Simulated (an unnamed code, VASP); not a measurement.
**AlN: VASP beside the unnamed code**

Aim: how closely do two programs agree when they are given the same cell, functional and k mesh? The cell is taken from a series of runs on this material, whose earlier steps may have relaxed, scaled, displaced or heated it; both programs get it as it stands.

Main program and level: unnamed code; plane waves, with VASP 6.6.1 beside it; HSE06 with D3(BJ).

### 1. Starting point

It takes space group Fm-3m (No. 225, cubic). The conventional cell has a = 4.035 Å, b = 4.035 Å, c = 4.035 Å, α = 90.00°, β = 90.00°, γ = 90.00°. Al has 6 N at 2.02 Å nearest. Nearest to N lie 6 Al at 2.02 Å. Farther neighbours and most contacts between anions are not listed.

### 2. VASP: single point, HSE06 with D3(BJ)

With cell and atoms fixed, the geometry can't cause a difference; cores, projectors, grids and the points listed under the comparison can.

Lines of VASP's logs that name or quote its potential files are left out.

The run reads the wave functions of an earlier VASP run, which isn't shown here.

The input, INCAR:

```
SYSTEM = AlN
PREC = Accurate
ENCUT = 520
EDIFF = 1E-06
NELM = 100
ISMEAR = 0
SIGMA = 0.01
LREAL = .FALSE.
ALGO = Normal
LHFCALC = .TRUE.
AEXX = 0.25
GGA = PE
HFSCREEN = 0.208
IVDW = 12
VDW_S6 = 1
VDW_S8 = 2.31
VDW_A1 = 0.383
VDW_A2 = 5.685
LASPH = .TRUE.
NBANDS = 10
PRECFOCK = Fast
LORBIT = 11
LWAVE = .FALSE.
LCHARG = .FALSE.
KPAR = 8
ISIF = 2
```

The input, POSCAR:

```
AlN
1.0
    0.0000000000      2.0174691664      2.0174691664
    2.0174691664      0.0000000000      2.0174691664
    2.0174691664      2.0174691664      0.0000000000
Al N
1 1
Direct
    0.0000000000      0.0000000000      0.0000000000
    0.5000000000      0.5000000000      0.5000000000
```

The input, KPOINTS:

```
Automatic mesh
0
Gamma
7 7 7
0 0 0
```

PAW data sets: Al and N (PBE family, release 64).

Run with:

```console
$ mpirun -np 8 vasp_std
```

Numbers of over 12 decimals in the logs are rounded to 6 here.

What it wrote:

```text
[banner, memory and clock lines left out]
running    8 mpi-ranks, on    1 nodes
 distrk:  each k-point on    1 cores,    8 groups
 distr:  one band on    1 cores,    1 groups

 POSCAR found type information on POSCAR AlN
 POSCAR found :  2 types and       2 ions
|                                                                             |
|           W    W    AA    RRRRR   N    N  II  N    N   GGGG   !!!           |
|           W    W   A  A   R    R  NN   N  II  NN   N  G    G  !!!           |
|           W    W  A    A  R    R  N N  N  II  N N  N  G       !!!           |
|           W WW W  AAAAAA  RRRRR   N  N N  II  N  N N  G  GGG   !            |
|           WW  WW  A    A  R   R   N   NN  II  N   NN  G    G                |
|           W    W  A    A  R    R  N    N  II  N    N   GGGG   !!!           |
|                                                                             |
|     For optimal performance we recommend to set                             |
|       NCORE = 2 up to number-of-cores-per-socket                            |
|     NCORE specifies how many cores store one orbital (NPAR=cpu/NCORE).      |
|     This setting can greatly improve the performance of VASP for DFT.       |
|     The default, NCORE=1 might be grossly inefficient on modern             |
|     multi-core architectures or massively parallel machines. Do your        |
|     Unfortunately you need to use the default for GW and RPA                |
|     calculations (for HF NCORE is supported but not extensively tested      |
|     yet).                                                                   |
|                                                                             |

 LDA part: xc-table for (Slater+PW92), standard interpolation
 found WAVECAR, reading the header
 POSCAR, INCAR and KPOINTS ok, starting setup
 FFT: planning ... GRIDC
 FFT: planning ... GRID_SOFT
 FFT: planning ... GRID
 reading WAVECAR
 the WAVECAR file was read successfully
 initial charge from wavefunction
 entering main loop
       N       E                     dE             d eps       ncg     rms          rms(c)
DAV:   1    -0.171315095706E+02   -0.17132E+02   -0.53118E-01   484   0.471E+00    0.788E+00
DAV:   2    -0.171336727737E+02   -0.21632E-02   -0.40127E-03   448   0.513E-01    0.506E+00
DAV:   3    -0.171331273533E+02    0.54542E-03   -0.12235E-04   454   0.102E-01    0.305E+00
DAV:   4    -0.171329264931E+02    0.20086E-03   -0.45275E-05   492   0.512E-02    0.178E+00
DAV:   5    -0.171328572358E+02    0.69257E-04   -0.15983E-05   460   0.311E-02    0.103E+00
DAV:   6    -0.171328335743E+02    0.23662E-04   -0.53450E-06   498   0.184E-02    0.597E-01
DAV:   7    -0.171328251260E+02    0.84482E-05   -0.19276E-06   424   0.114E-02    0.345E-01
DAV:   8    -0.171328225461E+02    0.25799E-05   -0.60187E-07   224   0.668E-03    0.204E-01
DAV:   9    -0.171328216334E+02    0.91265E-06   -0.26907E-07   234   0.447E-03
   1 F= -.17912881E+02 E0= -.17912881E+02  d E =-.150353E-14
```

Parts of OUTCAR (step 2):

```text
ion  position               nearest neighbor table
   1  0.000  0.000  0.000-   2 2.02   2 2.02   2 2.02   2 2.02   2 2.02   2 2.02
   2  0.500  0.500  0.500-   1 2.02   1 2.02   1 2.02   1 2.02   1 2.02   1 2.02

  LATTYP: Found a face centered cubic cell.
 ALAT       =     4.0349383328

 Subroutine GETGRP returns: Found 48 space group operations
 (whereof 48 operations were pure point group operations)

The static configuration has the point symmetry O_h .

 Found     20 irreducible k-points:

   k-points           NKPTS =     20   k-points in BZ     NKDIM =    343   number of bands    NBANDS=     10

   dimension x,y,z NGX =    24 NGY =   24 NGZ =   24
   dimension x,y,z NGXF=    48 NGYF=   48 NGZF=   48

   ENCUT  =  520.0 eV  38.22 Ry    6.18 a.u.   5.30  5.30  5.30*2*pi/ulx,y,z

   NELECT =       8.0000    total number of electrons

 k-points in reciprocal lattice and weights: Automatic mesh
   0.00000000  0.00000000  0.00000000       0.003
   0.14285714  0.00000000  0.00000000       0.023
   0.28571429  0.00000000  0.00000000       0.023
   0.42857143  0.00000000  0.00000000       0.023
   0.14285714  0.14285714  0.00000000       0.017
   0.28571429  0.14285714  0.00000000       0.070
   0.42857143  0.14285714  0.00000000       0.070
  -0.42857143  0.14285714  0.00000000       0.070
  -0.28571429  0.14285714  0.00000000       0.070
[...]
-0.42857143  0.42857143  0.14285714       0.070
  -0.28571429  0.42857143  0.14285714       0.070

  exchange ACFDT corr.  =         0.00000000  see jH, gK, PRB 81, 115126

 average (electrostatic) potential at core
       1 -65.1990       2 -51.8326

 E-fermi :   9.2331

 k-point     1 :       0.0000    0.0000    0.0000
  band No.  band energies     occupation
      1     -10.0958      2.00000
      2       9.1839      2.00000
      3       9.1839      2.00000
      4       9.1839      2.00000
      5      16.4788      0.00000
      6      23.0108      0.00000
      7      23.0108      0.00000
      8      23.0108      0.00000
      9      28.2126      0.00000
    ...

 k-point     2 :       0.1429    0.0000    0.0000
  band No.  band energies     occupation
      1      -9.6471      2.00000
      2       7.1757      2.00000
      3       8.9281      2.00000
      4       8.9281      2.00000
      5      17.5213      0.00000
      6      21.6990      0.00000
      7      23.5441      0.00000
      8      23.5441      0.00000
      9      26.7935      0.00000
    ...

 k-point     3 :       0.2857    0.0000    0.0000
  band No.  band energies     occupation
      1      -8.4005      2.00000
      2       3.5595      2.00000
      3       8.4189      2.00000
      4       8.4189      2.00000
      5      17.4483      0.00000
      6      22.7093      0.00000
      7      22.9123      0.00000
      8      22.9123      0.00000
      9      27.9850      0.00000
    ...

 Edisp (eV)   -0.78006

  Total      -0.89799    -0.89799    -0.89799     0.00000    -0.00000     0.00000
  in kB     -87.60568   -87.60568   -87.60568     0.00000    -0.00000     0.00000
  external pressure =      -87.61 kB  Pullay stress =        0.00 kB

  energy-cutoff  :      520.00
  volume of cell :       16.42
      direct lattice vectors                 reciprocal lattice vectors
     0.000000000  2.017469166  2.017469166    -0.247835262  0.247835262  0.247835262
     2.017469166  0.000000000  2.017469166     0.247835262 -0.247835262  0.247835262
     2.017469166  2.017469166  0.000000000     0.247835262  0.247835262 -0.247835262

 POSITION                                       TOTAL-FORCE (eV/Angst)
 -----------------------------------------------------------------------------------
      0.00000      0.00000      0.00000         0.000000     -0.000000      0.000000
      2.01747      2.01747      2.01747        -0.000000      0.000000     -0.000000
 -----------------------------------------------------------------------------------
    total drift:                                0.000000     -0.000000      0.000000

  FREE ENERGIE OF THE ION-ELECTRON SYSTEM (eV)
  ---------------------------------------------------
  free  energy   TOTEN  =       -17.9128810724 eV

  energy  without entropy=      -17.9128810724  energy(sigma->0) =      -17.91288107

 total charge
# of ion       s       p       d       tot
------------------------------------------
    1        0.358   0.418   0.000   0.776
    2        1.220   2.673   0.000   3.893
--------------------------------------------------
tot          1.578   3.091   0.000   4.669

[... 3 further parts left out ...]
```

The gap is read on the k-mesh alone, so it is an upper bound where the band edges lie off the mesh. The PAW data sets were made with PBE, which is usual practice but a small mismatch for other functionals.

### 3. The unnamed code: single point, HSE06 with D3(BJ)

Unnamed-code runs on PAW files that the input asks for by source.

The same cell, functional and mesh now go to the unnamed code, which takes its cutoff from its data sets.

The input, input.yaml:

```yaml
crystal:
  lattice:
    - [0.0, 2.0174691664, 2.0174691664]
    - [2.0174691664, 0.0, 2.0174691664]
    - [2.0174691664, 2.0174691664, 0.0]
  atoms:
    - { symbol: Al, position: [0.0, 0.0, 0.0] }
    - { symbol: "N", position: [0.5, 0.5, 0.5] }
kpoints:
  mp_grid: { grid: [7, 7, 7] }
hamiltonian:
  xc: hse06
  pseudopotentials: { kind: paw, source: dft }
  dispersion: d3bj
scf:
  occupations: { method: fixed }
  n_extra_bands: 4
  convergence: { dr2_threshold: 1.0e-09 }
output:
  eigenvalues: true
```

Run with:

```console
$ dft run input.yaml --threads 8 --pin off --max-ram 18432MiB --backend cpu --events-out ev --progress --plain --runs-dir out
```

What it wrote:

```text
scf.n_extra_bands = 4 over 8 filled bands (N_el = 16.0): the run solves 12 bands
Engine: dft, aarch64-unknown-linux-gnu
Pseudopotentials: kind: paw
Pseudopotential: Al, paw, valence charge 11, recommended cutoff 900 eV (normal), Al.paw
Pseudopotential: N, paw, valence charge 5, recommended cutoff 870 eV (normal), N.paw
Functional definition: HSE06
  parameter a = 0.25
  parameter omega = 0.11/bohr
  exchange = pbe_x - a*pbe_x_sr(omega) + a*exact_x_sr(omega)
  correlation = pbe_c
davidson cushion auto → on  (no smearing: the cushion is to keep the highest requested band from converging to the state above it; pin scf.eigensolver.cushion to override)
Crystal: 2 atoms, lattice volume = 16.423 Å³
Basis set: ecut = 900 eV, 965 PW (Γ)
Bands: 12, of which v1, the nominal top of the filled ones, is band 8 counted from 1 (7 counted from 0)
Symmetry: 48 space group operations
Space group: Fm-3m (ITA 225), of the structure as read, at distance tolerance 2.5e-5 Å
k-points: 20 of 343
Non-local potential: Al, projectors of the file, l = 0: 2, l = 1: 2, l = 2: 1
Non-local potential: N, projectors of the file, l = 0: 2, l = 1: 2, l = 2: 1, l = 3: 1
PAW form: soft (Blöchl's): semilocal exchange-correlation on the pseudo side does not see the compensation charge
PAW frozen core: Al, regenerated for the run's functional, and the local potential with it (the file was generated under x = pbe(κ = 0.804, μ = 0.219515), c = pbe(β = 0.066725))
PAW frozen core: N, regenerated for the run's functional, and the local potential with it (the file was generated under x = pbe(κ = 0.804, μ = 0.219515), c = pbe(β = 0.066725))
PAW one-centre angular grid: Al, 110 points (default); XC on 64 Gauss nodes
PAW one-centre angular grid: N, 194 points (default); XC on 64 Gauss nodes
Initial density: superposition of atomic densities (chi_scale 0.1, normalization cell, long waves kept (reshape's long-wave potential 0.00 eV rms))
Initial wavefunctions: pseudopotential atomic-orbital guess
Functional: x = pbe(κ = 0.804, μ = 0.219515), c = pbe(β = 0.066725), warm-up for x = pbe(κ = 0.804, μ = 0.219515) + 0.25 (exact − pbe) at short range (hse, ω = 0.207870 Å⁻¹), c = pbe(β = 0.066725); HSE06 as pw.x's `hse` composes it (authors' and Libxc's form: `xc: wpbeh`)
SCF iter   1: F=—  HF=-2818.681311 eV  |F-HF|=—  |Δ(HF+E_count)|=         —  Δρ=1.13e-1  dr2=1.89e0  ethr=1.00e-1  ⟨swp⟩=4.3  Hψ=755  notcnv=0
preconditioner: auto → none  [insulator: Δε(μ)=6.135 eV  Ē_g=17.439 eV  n_scr=8 (ndim 8)  ℏωp=25.9 eV  f_vac=0.000]
iter 2 solved again at ethr=1.01e-3 eV; its pass at ethr=1.18e-2 eV (dr2=1.61e-1 eV) is discarded
SCF iter   2: F=—  HF=-2818.274880 eV  |F-HF|=—  |Δ(HF+E_count)|=   4.06e-1  Δρ=4.74e-2  dr2=1.62e-1  ethr=1.01e-3  ⟨swp⟩=2.1  Hψ=1214  notcnv=0  defer=1
SCF iter   3: F=—  HF=-2818.248039 eV  |F-HF|=—  |Δ(HF+E_count)|=   2.68e-2  Δρ=1.85e-2  dr2=2.08e-2  ethr=1.01e-3  ⟨swp⟩=3.0  Hψ=609  notcnv=0  defer=1
SCF iter   4: F=-2818.258179 eV  HF=-2818.258043 eV  |F-HF|=1.36e-4  |Δ(HF+E_count)|=   1.00e-2  Δρ=3.47e-3  dr2=6.87e-4  ethr=1.30e-4  ⟨swp⟩=2.0  Hψ=561  notcnv=0  defer=1
SCF 1 stopped early in 4 iterations: F = -2818.258179 eV  dr2 = 6.87e-4
  greatest PAW one-centre occupation: 0.988 electrons in one spin orbital (limit 2), on the Al atom at site 0 (counted from 0), in its partial waves of l = 0
Initial density: handed on by an earlier stage of this run
Initial wavefunctions: those handed on with the density
Functional: x = pbe(κ = 0.804, μ = 0.219515) + 0.25 (exact − pbe) at short range (hse, ω = 0.207870 Å⁻¹), c = pbe(β = 0.066725); HSE06 as pw.x's `hse` composes it (authors' and Libxc's form: `xc: wpbeh`)
Exchange kernel: α = 0.2500, screened, ω = 0.2079 Å⁻¹, Wigner–Seitz truncation, v(0) = 1043.9962 eV·Å³, q-mesh 7×7×7, nearest image of the exchange supercell L = 19.97 Å, pair-density grid 15×15×15, without the augmentation charges, whose exchange is taken in its separable form by FFT convolution over the k-point mesh (sized by the pseudopotential files, 24×24×24 at the most), smooth part of the exact exchange by density-matrix convolution
Frozen-core exchange: fock
SCF iter   1: F=—  HF=-2818.779668 eV  |F-HF|=—  |Δ(HF+E_count)|=         —  Δρ=1.17e-2  dr2=8.16e-3  ethr=4.30e-5  ⟨swp⟩=4.6  Hψ=939  notcnv=0
preconditioner: auto → none  [insulator: Δε(μ)=6.412 eV  Ē_g=19.202 eV  n_scr=8 (ndim 8)  ℏωp=25.9 eV  f_vac=0.000]
SCF iter   2: F=—  HF=-2818.776893 eV  |F-HF|=—  |Δ(HF+E_count)|=   2.78e-3  Δρ=2.24e-3  dr2=4.65e-4  ethr=4.30e-5  ⟨swp⟩=2.0  Hψ=560  notcnv=0
SCF iter   3: F=—  HF=-2818.779897 eV  |F-HF|=—  |Δ(HF+E_count)|=   3.00e-3  Δρ=7.92e-4  dr2=5.29e-5  ethr=1.24e-6  ⟨swp⟩=3.0  Hψ=723  notcnv=0
SCF iter   4: F=-2818.779878 eV  HF=-2818.779879 eV  |F-HF|=4.74e-7  |Δ(HF+E_count)|=   1.82e-5  Δρ=1.45e-4  dr2=2.70e-6  ethr=2.98e-7  ⟨swp⟩=2.9  Hψ=588  notcnv=0
SCF 2 stopped early in 4 iterations: F = -2818.779878 eV  dr2 = 2.70e-6
  greatest PAW one-centre occupation: 0.989 electrons in one spin orbital (limit 2), on the Al atom at site 0 (counted from 0), in its partial waves of l = 0
hybrid outer 1: dexx = +3.148e-3 eV, tail = 1.22e-5 eV
Exchange kernel: α = 0.2500, screened, ω = 0.2079 Å⁻¹, Wigner–Seitz truncation, v(0) = 1043.9962 eV·Å³, q-mesh 7×7×7, nearest image of the exchange supercell L = 19.97 Å, pair-density grid 15×15×15, without the augmentation charges, whose exchange is taken in its separable form by FFT convolution over the k-point mesh (sized by the pseudopotential files, 24×24×24 at the most), smooth part of the exact exchange by density-matrix convolution
Frozen-core exchange: fock
SCF iter   1: F=—  HF=-2818.779896 eV  |F-HF|=—  |Δ(HF+E_count)|=         —  Δρ=5.50e-5  dr2=4.33e-7  ethr=3.80e-7  ⟨swp⟩=2.6  Hψ=575  notcnv=0
preconditioner: auto → none  [insulator: Δε(μ)=6.441 eV  Ē_g=19.209 eV  n_scr=8 (ndim 8)  ℏωp=25.9 eV  f_vac=0.000]
iter 2 solved again at ethr=7.35e-11 eV; its pass at ethr=2.16e-9 eV (dr2=1.18e-8 eV) is discarded
SCF iter   2: F=—  HF=-2818.779896 eV  |F-HF|=—  |Δ(HF+E_count)|=   8.65e-8  Δρ=1.79e-5  dr2=2.69e-8  ethr=7.35e-11  ⟨swp⟩=2.1  Hψ=1366  notcnv=0
SCF iter   3: F=—  HF=-2818.779896 eV  |F-HF|=—  |Δ(HF+E_count)|=   1.20e-7  Δρ=6.88e-6  dr2=6.66e-9  ethr=7.35e-11  ⟨swp⟩=3.3  Hψ=809  notcnv=0
SCF iter   4: F=-2818.779896 eV  HF=-2818.779896 eV  |F-HF|=1.22e-10  |Δ(HF+E_count)|=   1.35e-9  Δρ=1.96e-6  dr2=2.93e-10  ethr=3.78e-11  ⟨swp⟩=2.9  Hψ=588  notcnv=0
SCF 3 converged in 4 iterations: F = -2818.779896 eV  dr2 = 2.93e-10
hybrid outer 2: dexx = +1.445e-7 eV, tail = 1.12e-9 eV, Δε = 5.75e-3 eV (about 9.15e-5 eV left of the loop's levels)
hybrid SCF converged: 2 outer / 8 inner (+4 warm-up), last move |dexx| = 1.44e-7 eV, tail = 1.12e-9 eV
Stability not checked: this state was not tested for a lower state beside it, because the functional holds exact exchange (a hybrid, or Hartree-Fock), whose exchange loop this test does not read (fock_operator; see scf.lower_state_search)
Free energy (F): -2818.779896 eV
Frozen-core exchange: fock
Harris-Foulkes:  -2818.779896 eV  (|F-HF|=1.22e-10)
Internal energy: -2818.779896 eV  (E = F + TS)
E sigma→0 (E₀):  -2818.779896 eV
Fermi energy:    12.525473 eV
--- Per-component energies (eV) ---
  E_band       = -472.213719
  E_kinetic    = 426.201933
  E_local      = -2272.576136  (includes V_loc(G=0)·N_el)
  E_nonlocal   = 372.933038
  E_hartree    = 647.349744
  E_xc         = -115.309942
  E_vxc        = -146.565258  (∫ρ·V_xc dr)
  E_exx        = -74.731682  (= α·E_x^exact, valence–valence)
  E_paw        = -393.476127  (= ΣΔE_a)
  E_vpaw       = 2.556333  (= ΣTr[D̂ρ^β])
  E_aug_tail   = 0.000077  (compensation charges beyond the density's cutoff)
  E_ewald      = -1408.332689
  E_disp       = -0.780211  (pairwise vdW)
  E_core_change = -0.057901  (= ΣΔE_core)
  E_smearing   = -0.000000  (= −TS)
  E_closure    = 0.000000  (closes the sum)
  Σ components = -2818.779896   (vs F -2818.779896, Δ=-4.55e-13)
--- Band table (eV; the first three rows and the last of 20) ---
  k-point 0: bands = [... 4 lower, -6.7348, 12.5255, 12.5255, 12.5255, 19.8463, 26.2701, 26.2701, 26.2701]
  k-point 1: bands = [... 4 lower, -6.2862, 10.5225, 12.2660, 12.2660, 20.8808, 24.9928, 26.8202, 26.8202]
  k-point 2: bands = [... 4 lower, -5.0414, 6.9137, 11.7497, 11.7497, 20.7934, 26.0372, 26.2703, 26.2703]
  k-point 19: bands = [... 4 lower, -2.1457, 5.9984, 6.3039, 9.1483, 21.6361, 24.3117, 26.0175, 27.3888]
```

Elapsed: 3.4 s, on 8 threads of Arm Neoverse V2, shared host; peak memory 2.1 GiB.

The column dr2 measures how far the density is from self-consistency, as an energy; F and HF (Harris–Foulkes) agree once it is small.

### 4. Differences

Known differences besides the potentials themselves: exact exchange at q = 0 is treated differently, which shows on coarse meshes; VASP keeps PBE cores, the unnamed code makes them for the functional; fixed occupations in the unnamed code, narrow Gaussian smearing in VASP; the data sets hold 16 valence electrons in the unnamed code (on PAW files that the input asks for by source) and 8 in VASP; the cutoff is 900 eV in the unnamed code and 520 eV in VASP; VASP takes a coarser grid for exact exchange (PRECFOCK = Fast). Total energies have different zeros and are not compared.

The two programs side by side:

```csv
quantity,unnamed code,VASP,difference
gap on the k mesh (eV),6.440,6.374,+0.066
```

A gap on the mesh is an upper bound, since the band edges may lie between its points.

### 5. Summary of results

| Item | Value |
| --- | --- |
| difference in gap on the k mesh (single point, HSE06 with D3(BJ)) | 0.066 eV |

The difference in gap on the k mesh is 0.066 eV (single point, HSE06 with D3(BJ)), within the 0.08 eV picked in this series as the mark of a large difference. The data sets hold unlike numbers of valence electrons (16 in the unnamed code and 8 in VASP), so part of the differences may come from the potentials. Such differences can come from data sets, numerical settings and the points named under the comparisons, not from the functional's error against experiment.

[Lines on the potential files, build, host, timing and source positions are cut from VASP's logs without a mark.]

[Logs are printed without paths, hosts, clocks, repeated set-up lines and the standing remarks that a program may print on its own settings, such as how far it seeks lower states.]

[Hosts, paths, dates, database ids (printed as entryN), source tags and the programs' standing remarks are cut or masked in the printed files.]

[VASP runs that did not converge can be left out without a line of their own.]
